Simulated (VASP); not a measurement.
# Ba2CoWO6: cell size against the level of theory, part 2 of 4

Which functional gives the lattice of Ba2CoWO6 as experiment finds it, and is a dearer one worth its cost? The start is a cell from a database of measured crystal structures.

VASP 6.6.1, plane waves and PAW; the level of theory is named at each step.

Still holding for the runs below: Oxides and halides of Co are often magnetic insulators, and a metal at this level, without U or exact exchange, may be an artefact.

Still holding for the runs below: The cell holds one magnetic atom, so no antiferromagnetic order fits into it. Experiment finds antiferromagnetic order in this phase (below 14 K, arxiv:2408.08680), so this ferromagnetic run describes another state. The k-mesh is coarse for a metal.

So far: The starting structure; Relaxation with LDA.

## 2. Relaxation with LDA (continued)

Level of this step: LDA, spin-polarised from a ferromagnetic start (one magnetic atom a cell); plane waves and PAW (Ba_sv, Co, W, O) (VASP).

The steps of the relaxation:

```
step  energy less that of the first step (eV)  largest force (eV/Å)  pressure (GPa)  volume (Å³)
   1                                   0.0000                0.7251           -5.15       133.25
   2                                  -0.1864                0.3863            3.00       125.16
   3                                  -0.1905                0.4379            1.88       126.12
   4                                  -0.1676                0.6544           -2.48       127.17
   5                                  -0.2068                0.0052            0.09       126.52
```

```
conventional cell, symmetrised  before  after  change
                         a (Å)   8.108  7.969  -1.7 %
                         b (Å)   8.108  7.969  -1.7 %
                         c (Å)   8.108  7.969  -1.7 %
              volume (Å³/atom)   13.33  12.65  -5.1 %
```

The atoms that moved most (Å, as changes of fractional coordinates times the final cell):

```
atom      dx      dy      dz  length
  O6   0.000  -0.041   0.000   0.041
  O5  -0.041   0.000   0.000   0.041
  O9   0.000   0.000  -0.041   0.041
  O8   0.000   0.041   0.000   0.041
 O10   0.000   0.000   0.041   0.041
  O7   0.041   0.000   0.000   0.041
```

Final coordinates:

```xyz
10
Lattice="0.0000 3.9845 3.9845 3.9845 0.0000 3.9845 3.9845 3.9845 0.0000" Properties=species:S:1:pos:R:3 pbc="T T T"
Ba    1.9923    1.9923    1.9923
Ba    5.9768    5.9768    5.9768
Co    0.0000    0.0000    0.0000
W     3.9845    3.9845    3.9845
O     2.0510    3.9845    3.9845
O     3.9845    2.0510    3.9845
O     5.9181    3.9845    3.9845
O     3.9845    5.9181    3.9845
O     3.9845    3.9845    2.0510
O     3.9845    3.9845    5.9181
```

This step gave:

| Quantity | Value |
| --- | --- |
| electrons | 71 |
| bands | 52 |
| irreducible k-points | 10 |
| symmetry operations | 48 |
| free energy (TOTEN) | -85.0345 eV |
| energy at zero smearing | -85.0122 eV |
| Fermi energy | 4.875 eV |
| pressure | 0.09393 GPa |
| moment of the cell, from the last line of the log | -2.999 μB |
| metallic | yes |
| SCF cycles over all ionic steps | 68 |

Spin moment in the PAW sphere by atom:

```
atom  spin moment in the PAW sphere (μB)
 Ba1                                0.01
 Ba2                                0.01
 Co3                               -2.55
  W4                                0.01
  O5                               -0.07
  O6                               -0.07
  O7                               -0.07
  O8                               -0.07
  O9                               -0.07
 O10                               -0.07
```

It ends with a largest force of 0.005 eV/Å and a pressure of 0.09 GPa. The volume lies -5.1 % from that of the database's start, which holds the thermal and zero-point expansion of its experiment. LDA is known to overbind. The conventional cell has a = 7.969 Å.

## 3. Relaxation with PBEsol

This step: PBEsol, spin-polarised from a ferromagnetic start (one magnetic atom a cell); plane waves and PAW (Ba_sv, Co, W, O) (VASP 6.6.1).

PBEsol restores the gradient expansion of exchange and is tuned for the cells of solids.

INCAR

```
SYSTEM = Ba2CoWO6
PREC = Accurate
ENCUT = 560
EDIFF = 1E-06
NELM = 100
ISMEAR = -1
SIGMA = 0.05
LREAL = .FALSE.
ALGO = Normal
GGA = PS
NBANDS = 52
ISPIN = 2
MAGMOM = 0 0 2 0 0 0 0 0 0 0
LASPH = .TRUE.
LMAXMIX = 4
LORBIT = 11
LWAVE = .FALSE.
LCHARG = .FALSE.
KPAR = 8
IBRION = 2
NSW = 60
ISIF = 3
EDIFFG = -0.01
```

POSCAR

```
Ba2CoWO6
1.0
    0.0000000000      4.0539950000      4.0539950000
    4.0539950000      0.0000000000      4.0539950000
    4.0539950000      4.0539950000      0.0000000000
Ba Co W O
2 1 1 6
Direct
    0.2500000000      0.2500000000      0.2500000000
    0.7500000000      0.7500000000      0.7500000000
    0.0000000000      0.0000000000      0.0000000000
    0.5000000000      0.5000000000      0.5000000000
    0.7375000000      0.2625000000      0.2625000000
    0.2625000000      0.7375000000      0.2625000000
    0.2625000000      0.7375000000      0.7375000000
    0.7375000000      0.2625000000      0.7375000000
    0.2625000000      0.2625000000      0.7375000000
    0.7375000000      0.7375000000      0.2625000000
```

KPOINTS

```
Automatic mesh
0
Gamma
5 5 5
0 0 0
```

PAW data sets: Ba_sv, Co, W and O (PBE family, release 64).

Run with:

```bash
> mpirun -np 8 vasp_std
```

Log:

```text
[banner, memory and clock lines left out]
running    8 mpi-ranks, on    1 nodes
 distrk:  each k-point on    1 cores,    8 groups
 distr:  one band on    1 cores,    1 groups

 POSCAR found type information on POSCAR BaCoW O
 POSCAR found :  4 types and      10 ions
 [... a notice as in an earlier step ...]

 [... a notice as in an earlier step ...]

 LDA part: xc-table for (Slater+PW92), standard interpolation
 POSCAR, INCAR and KPOINTS ok, starting setup
 FFT: planning ... GRIDC
 FFT: planning ... GRID_SOFT
 FFT: planning ... GRID
 WAVECAR not read
 entering main loop
       N       E                     dE             d eps       ncg     rms          rms(c)
DAV:   1     0.657152439371E+03    0.65715E+03   -0.34822E+04  2080   0.143E+03
DAV:   2    -0.176494306465E+02   -0.67480E+03   -0.61956E+03  2320   0.370E+02
DAV:   3    -0.918049727438E+02   -0.74156E+02   -0.71862E+02  2480   0.136E+02
DAV:   4    -0.954063270040E+02   -0.36014E+01   -0.35735E+01  2960   0.269E+01
DAV:   5    -0.955155021696E+02   -0.10918E+00   -0.10899E+00  2904   0.430E+00    0.596E+01
DAV:   6    -0.898730057125E+02    0.56425E+01   -0.13957E+02  2816   0.651E+01    0.514E+01
DAV:   7    -0.854592935801E+02    0.44137E+01   -0.54157E+01  2664   0.102E+02    0.394E+01
DAV:   8    -0.821299032669E+02    0.33294E+01   -0.21497E+02  3084   0.371E+01    0.216E+01
DAV:   9    -0.809085083618E+02    0.12214E+01   -0.24614E+00  2984   0.134E+01    0.941E+00
DAV:  10    -0.800526520675E+02    0.85586E+00   -0.47466E-01  3088   0.702E+00    0.539E+00
DAV:  11    -0.798601989916E+02    0.19245E+00   -0.29516E-01  3172   0.586E+00    0.402E+00
DAV:  12    -0.798857823905E+02   -0.25583E-01   -0.52701E-02  2844   0.112E+00    0.363E+00
DAV:  13    -0.799145849100E+02   -0.28803E-01   -0.79706E-02  3096   0.197E+00    0.431E+00
DAV:  14    -0.799268014417E+02   -0.12217E-01   -0.37182E-02  3096   0.152E+00    0.414E+00
DAV:  15    -0.801499141466E+02   -0.22311E+00   -0.48890E-02  3032   0.261E+00    0.642E+00
DAV:  16    -0.802595166556E+02   -0.10960E+00   -0.43432E-02  2896   0.199E+00    0.571E+00
DAV:  17    -0.803396791423E+02   -0.80162E-01   -0.97708E-02  2984   0.267E+00    0.305E+00
DAV:  18    -0.802756994709E+02    0.63980E-01   -0.75198E-02  2784   0.325E+00    0.608E+00
DAV:  19    -0.803193159260E+02   -0.43616E-01   -0.22213E-02  3012   0.154E+00    0.407E+00
DAV:  20    -0.803501545900E+02   -0.30839E-01   -0.15202E-01  2724   0.426E+00    0.153E+00
DAV:  21    -0.803527669769E+02   -0.26124E-02   -0.16718E-02  2576   0.481E-01    0.158E+00
DAV:  22    -0.803565244687E+02   -0.37575E-02   -0.53815E-03  2872   0.984E-01    0.898E-01
DAV:  23    -0.803590180623E+02   -0.24936E-02   -0.32026E-03  2868   0.649E-01    0.201E-01
DAV:  24    -0.803592178953E+02   -0.19983E-03   -0.58247E-04  2936   0.129E-01    0.646E-02
DAV:  25    -0.803592330528E+02   -0.15158E-04   -0.49362E-05  2828   0.101E-01    0.988E-02
DAV:  26    -0.803592402471E+02   -0.71942E-05   -0.23067E-05  2920   0.382E-02    0.687E-02
DAV:  27    -0.803592447963E+02   -0.45492E-05   -0.28804E-05  2852   0.693E-02    0.128E-02
DAV:  28    -0.803592452696E+02   -0.47331E-06   -0.46989E-06  1956   0.923E-03
   1 F= -.80359245E+02 E0= -.80335248E+02  d E =-.803592E+02  mag=     2.9997
 curvature:   0.00 expect dE= 0.000E+00 dE for cont linesearch  0.000E+00
 trial: gam= 0.00000 g(F)=  0.157E+00 g(S)=  0.102E-01 ort = 0.000E+00 (trialstep = 0.100E+01)
 search vector abs. value=  0.167E+00
 bond charge predicted
       N       E                     dE             d eps       ncg     rms          rms(c)
DAV:   1    -0.804290063757E+02   -0.69762E-01   -0.43175E+01  2080   0.296E+01    0.328E+00
DAV:   2    -0.804350034211E+02   -0.59970E-02   -0.13134E+00  2528   0.554E+00    0.333E+00
DAV:   3    -0.804248308950E+02    0.10173E-01   -0.30840E-02  2840   0.144E+00    0.264E+00
DAV:   4    -0.804214405858E+02    0.33903E-02   -0.14801E-02  3132   0.111E+00    0.151E+00
DAV:   5    -0.804210943755E+02    0.34621E-03   -0.18267E-02  3000   0.132E+00    0.306E-01
DAV:   6    -0.804204943303E+02    0.60005E-03   -0.58265E-03  3056   0.764E-01    0.126E-01
DAV:   7    -0.804204315437E+02    0.62787E-04   -0.57545E-04  2948   0.237E-01    0.454E-02
DAV:   8    -0.804204215656E+02    0.99781E-05   -0.90103E-05  2580   0.598E-02    0.108E-02
DAV:   9    -0.804204215832E+02   -0.17561E-07   -0.17249E-05  2536   0.203E-02    0.139E-02
DAV:  10    -0.804204210582E+02    0.52500E-06   -0.91257E-07  1408   0.545E-03
   2 F= -.80420421E+02 E0= -.80397244E+02  d E =-.611758E-01  mag=     3.0000
[...]
3 F= -.80424816E+02 E0= -.80401463E+02  d E =-.655704E-01  mag=     3.0000
[...]
4 F= -.80421509E+02 E0= -.80398836E+02  d E =0.330692E-02  mag=     3.0000
[...]
5 F= -.80436485E+02 E0= -.80413454E+02  d E =-.116692E-01  mag=     3.0000
[...]
6 F= -.80436482E+02 E0= -.80413457E+02  d E =-.116659E-01  mag=     3.0000
 curvature:  -0.28 expect dE=-0.112E-04 dE for cont linesearch -0.265E-05
 ZBRENT: accuracy reached
 trial: gam= 0.00093 g(F)=  0.372E-04 g(S)=  0.245E-05 ort =-0.787E-03 (trialstep = 0.859E+00)
 search vector abs. value=  0.382E-04
 bond charge predicted
       N       E                     dE             d eps       ncg     rms          rms(c)
DAV:   1    -0.804364966913E+02   -0.15048E-04   -0.73570E-03  2096   0.385E-01    0.407E-02
DAV:   2    -0.804365007218E+02   -0.40305E-05   -0.19183E-04  2508   0.690E-02    0.462E-02
DAV:   3    -0.804364994902E+02    0.12316E-05   -0.49364E-06  2596   0.163E-02    0.347E-02
DAV:   4    -0.804364991671E+02    0.32303E-06   -0.34910E-06  2012   0.189E-02
   7 F= -.80436499E+02 E0= -.80413464E+02  d E =-.176188E-04  mag=     3.0000
 trial-energy change:   -0.000018  1 .order   -0.000020   -0.000033   -0.000007
 step:   1.0897(harm=  1.0897)  dis= 0.00059  next Energy=   -80.436503 (dE=-0.212E-04)
 reached required accuracy - stopping structural energy minimisation
```

The job ended after 3.6 min (8 MPI ranks of Intel Xeon 6975P-C (Granite Rapids), shared host; peak memory 4.2 GiB).

OUTCAR, selected parts (step 3):

```text
The static configuration has the point symmetry O_h .

 Found     10 irreducible k-points:

   NELECT =      71.0000    total number of electrons

 E-fermi :   4.7740

 spin component 1
 k-point     1 :       0.0000    0.0000    0.0000
  band No.  band energies     occupation
    ...
     33       2.9316      1.00000
     34       2.9316      1.00000
     35       2.9316      1.00000
     36       2.9709      1.00000
     37       2.9709      1.00000
     38       6.4697      0.00000
     39       6.4697      0.00000
     40       6.4697      0.00000
     41       7.9741      0.00000
     42       7.9741      0.00000
    ...

 k-point     2 :       0.2000    0.0000    0.0000
  band No.  band energies     occupation
    ...
     33       2.7004      1.00000
     34       2.7004      1.00000
     35       2.8233      1.00000
     36       3.6336      1.00000
     37       3.6336      1.00000
     38       6.4524      0.00000
     39       6.4899      0.00000
     40       6.4899      0.00000
     41       8.5322      0.00000
     42       8.5322      0.00000
    ...

 k-point     3 :       0.4000    0.0000    0.0000
  band No.  band energies     occupation
    ...
     33       2.7511      1.00000
     34       2.9058      1.00000
     35       2.9058      1.00000
     36       4.2329      0.99998
     37       4.2329      0.99998
     38       6.4127      0.00000
     39       6.4664      0.00000
     40       6.4664      0.00000
     41       9.7804      0.00000
     42       9.7804      0.00000
    ...

 k-point     4 :       0.2000    0.2000    0.0000
  band No.  band energies     occupation
    ...
     33       2.9015      1.00000
     34       2.9732      1.00000
     35       3.0035      1.00000
     36       3.0035      1.00000
     37       3.8315      1.00000
     38       6.3530      0.00000
     39       6.6062      0.00000
     40       6.6062      0.00000
     41       8.6446      0.00000
     42       8.7168      0.00000
    ...

  Total        0.0767355      0.0767355      0.0767355      0.0000000     -0.0000000      0.0000000
  in kB        0.9444368      0.9444368      0.9444368      0.0000000     -0.0000000      0.0000000
  external PRESSURE =       0.9444368 kB  Pullay stress =       0.0000000 kB

  energy-cutoff  :      560.00
  volume of cell :      130.18
      direct lattice vectors                 reciprocal lattice vectors
    -0.000000000  4.022549754  4.022549754    -0.124299271  0.124299271  0.124299271
     4.022549754  0.000000000  4.022549754     0.124299271 -0.124299271  0.124299271
     4.022549754  4.022549754  0.000000000     0.124299271  0.124299271 -0.124299271

 POSITION                                       TOTAL-FORCE (eV/Angst)
 -----------------------------------------------------------------------------------
      2.01127      2.01127      2.01127         0.000000     -0.000000     -0.000000
      6.03382      6.03382      6.03382         0.000000     -0.000000     -0.000000
      0.00000      0.00000      0.00000         0.000000     -0.000000     -0.000000
      4.02255      4.02255      4.02255         0.000000     -0.000000     -0.000000
      2.08177      4.02255      4.02255        -0.001254     -0.000000     -0.000000
      4.02255      2.08177      4.02255         0.000000     -0.001254     -0.000000
      5.96333      4.02255      4.02255         0.001254     -0.000000     -0.000000
      4.02255      5.96333      4.02255         0.000000      0.001254     -0.000000
      4.02255      4.02255      2.08177         0.000000     -0.000000     -0.001254
      4.02255      4.02255      5.96333         0.000000     -0.000000      0.001254
 -----------------------------------------------------------------------------------
    total drift:                                0.000000      0.000000      0.000000

  FREE ENERGIE OF THE ION-ELECTRON SYSTEM (eV)
  ---------------------------------------------------
  free  energy   TOTEN  =       -80.4364991671 eV

  energy  without entropy=      -80.3904296367  energy(sigma->0) =      -80.41346440

 total charge
# of ion       s       p       d       tot
------------------------------------------
    1        1.999   5.628   0.317   7.945
    2        1.999   5.628   0.317   7.945
    3        0.302   0.399   7.093   7.794
    4        0.697   1.091   4.129   5.917
    5        1.555   3.449   0.000   5.004
    6        1.555   3.449   0.000   5.004
    7        1.555   3.449   0.000   5.004
    8        1.555   3.449   0.000   5.004
    9        1.555   3.449   0.000   5.004
   10        1.555   3.449   0.000   5.004
--------------------------------------------------
tot         14.330  33.438  11.857  59.625

 magnetization (x)
# of ion       s       p       d       tot
------------------------------------------
    1       -0.000  -0.000  -0.005  -0.005
    2       -0.000  -0.000  -0.005  -0.005
    3        0.008   0.008   2.571   2.588
    4        0.012   0.025  -0.053  -0.016
    5        0.007   0.064   0.000   0.071
    6        0.007   0.064   0.000   0.071
    7        0.007   0.064   0.000   0.071
    8        0.007   0.064   0.000   0.071
    9        0.007   0.064   0.000   0.071
   10        0.007   0.064   0.000   0.071
--------------------------------------------------
tot          0.063   0.414   2.509   2.986

[... 8 parts as in an earlier step ...]

[... 9 further parts left out ...]
```

The PAW data sets were made with PBE, which is usual practice but a small mismatch for other functionals.

Step by step:

```
step  energy less that of the first step (eV)  largest force (eV/Å)  pressure (GPa)  volume (Å³)
   1                                   0.0000                0.7363           -1.01       133.25
   2                                  -0.0612                0.3139           -2.45       131.64
   3                                  -0.0656                0.1021           -2.21       131.98
   4                                  -0.0623                0.0854            2.59       128.21
   5                                  -0.0772                0.0132           -0.03       130.19
   6                                  -0.0772                0.0113            0.02       130.16
   7                                  -0.0773                0.0013            0.09       130.18
```

```
conventional cell, symmetrised  before  after  change
                         a (Å)   8.108  8.045  -0.8 %
                         b (Å)   8.108  8.045  -0.8 %
                         c (Å)   8.108  8.045  -0.8 %
              volume (Å³/atom)   13.33  13.02  -2.3 %
```

The atoms that moved most (Å, as changes of fractional coordinates times the final cell):

```
atom      dx      dy      dz  length
  O6   0.000  -0.030   0.000   0.030
  O5  -0.030   0.000   0.000   0.030
  O9   0.000   0.000  -0.030   0.030
  O8   0.000   0.030   0.000   0.030
 O10   0.000   0.000   0.030   0.030
  O7   0.030   0.000   0.000   0.030
```

The relaxed structure:

```xyz
10
Lattice="0.0000 4.0225 4.0225 4.0225 0.0000 4.0225 4.0225 4.0225 0.0000" Properties=species:S:1:pos:R:3 pbc="T T T"
Ba    2.0113    2.0113    2.0113
Ba    6.0338    6.0338    6.0338
Co    0.0000    0.0000    0.0000
W     4.0225    4.0225    4.0225
O     2.0818    4.0225    4.0225
O     4.0225    2.0818    4.0225
O     5.9633    4.0225    4.0225
O     4.0225    5.9633    4.0225
O     4.0225    4.0225    2.0818
O     4.0225    4.0225    5.9633
```

This step gave:

```yaml
free_energy_toten: -80.4365 eV
energy_at_zero_smearing: -80.4135 eV
fermi_energy: 4.774 eV
pressure: 0.09444 GPa
moment_of_the_cell_from_the_last_line_of_the_log: 3 μB
scf_cycles_over_all_ionic_steps: 77
```

Spin moment in the PAW sphere by atom:

```
atom  spin moment in the PAW sphere (μB)
 Ba1                               -0.01
 Ba2                               -0.01
 Co3                                2.59
  W4                               -0.02
  O5                                0.07
  O6                                0.07
  O7                                0.07
  O8                                0.07
  O9                                0.07
 O10                                0.07
```

It ends at 13.02 Å³/atom, -2.3 % from the start, with 0.09 GPa left. The conventional cell has a = 8.045 Å.

(Part 2 of 4 ends here.)

[Lines on the potential files, build, host, timing and source positions are cut from VASP's logs without a mark.]

[Logs are printed without paths, hosts, clocks, repeated set-up lines and the standing remarks that a program may print on its own settings, such as how far it seeks lower states.]

[Hosts, paths, dates, database ids (printed as entryN), source tags and the programs' standing remarks are cut or masked in the printed files.]

[A measured line is paired with the nearest computed mode of its activity, which favours agreement.]

[In band tables of VASP the shares of atoms and orbitals are scaled to a sum of 1 inside the atoms' spheres.]
